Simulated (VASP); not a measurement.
## CeCuSn: single point with PBE

CeCuSn:

```xyz
6
Lattice="4.5827 0.0000 0.0000 -2.2913 3.9687 0.0000 0.0000 0.0000 7.6872" Properties=species:S:1:pos:R:3 pbc="T T T"
Ce    0.0000    0.0000    3.7490
Ce    0.0000    0.0000    7.5926
Sn    0.0000    2.6458    5.5755
Sn    2.2913    1.3229    1.7319
Cu    2.2913    1.3229    6.1087
Cu    0.0000    2.6458    2.2650
```

The cell is a database's computed one.

```yaml
Program: VASP 6.6.1
Task: single point
Functional: PBE
Potentials_or_basis: VASP PAW PBE potentials, release 64 (Ce, Sn_d, Cu)
Cutoff: 520 eV
k_mesh: 7 × 7 × 4
Occupations: gaussian, width 0.012 eV
Spin: collinear spin, ferromagnetic start
Starting_moments: "[1.0, 1.0, 0.0, 0.0, 0.6, 0.6] μB"
Further_INCAR_settings: ALGO = Fast; EDIFF = 1e-06; NBANDS = 50
```

```
Pressure                                              : 0.4 GPa
Largest force                                         : 0.052 eV/Å
Band gap on the k mesh                                : none (metal or under the smearing width)
Net moment                                            : 2.00 μB per cell
Site moments                                          : Ce +0.82; Sn -0.01; Cu +0.02 μB
Valence electrons inside the program's atomic spheres : Ce 9.61; Sn 12.44; Cu 9.93
```

Forces on the atoms (eV/Å):
```
Ce   0.000  0.000 -0.008
Ce   0.000  0.000 -0.008
Sn   0.000  0.000  0.052
Sn   0.000  0.000  0.052
Cu   0.000  0.000 -0.045
Cu   0.000  0.000 -0.045
```

Stress tensor (GPa, compression positive):
```
 0.78  0.00  0.00
 0.00  0.78  0.00
 0.00  0.00 -0.41
```

Levels at points of the mesh, in eV from the Fermi level:
Spin up:
```csv
k point,band 35,band 36,band 37,band 38,band 39,band 40,band 41,band 42
"(0.00, 0.00, 0.00)",-0.35,-0.35,-0.33,-0.28,0.04,0.04,0.14,0.14
"(0.00, 0.00, 0.50)",-0.74,-0.74,-0.23,-0.23,0.05,0.05,0.05,0.05
```
Spin down:
| k point | band 34 | band 35 | band 36 | band 37 | band 38 | band 39 |
| --- | --- | --- | --- | --- | --- | --- |
| (0.00, 0.00, 0.00) | -0.14 | -0.04 | -0.04 | 0.20 | 0.24 | 0.58 |
| (0.00, 0.00, 0.50) | -0.61 | -0.61 | -0.61 | 0.36 | 0.36 | 0.53 |

Run time: 66 min on 1 thread of Intel(R) Xeon(R) Platinum 8175M CPU @ 2.50GHz (Skylake/Cascade Lake), on a shared host, peak memory 0.5 GiB.

Caveat: the magnetic or orbital state may not be the lowest; spin-orbit coupling is left out, which moves the levels of the heavy elements; without U or exact exchange the f levels are misplaced, which can shift volumes. The state reached can hang on the start; a lower one may exist.
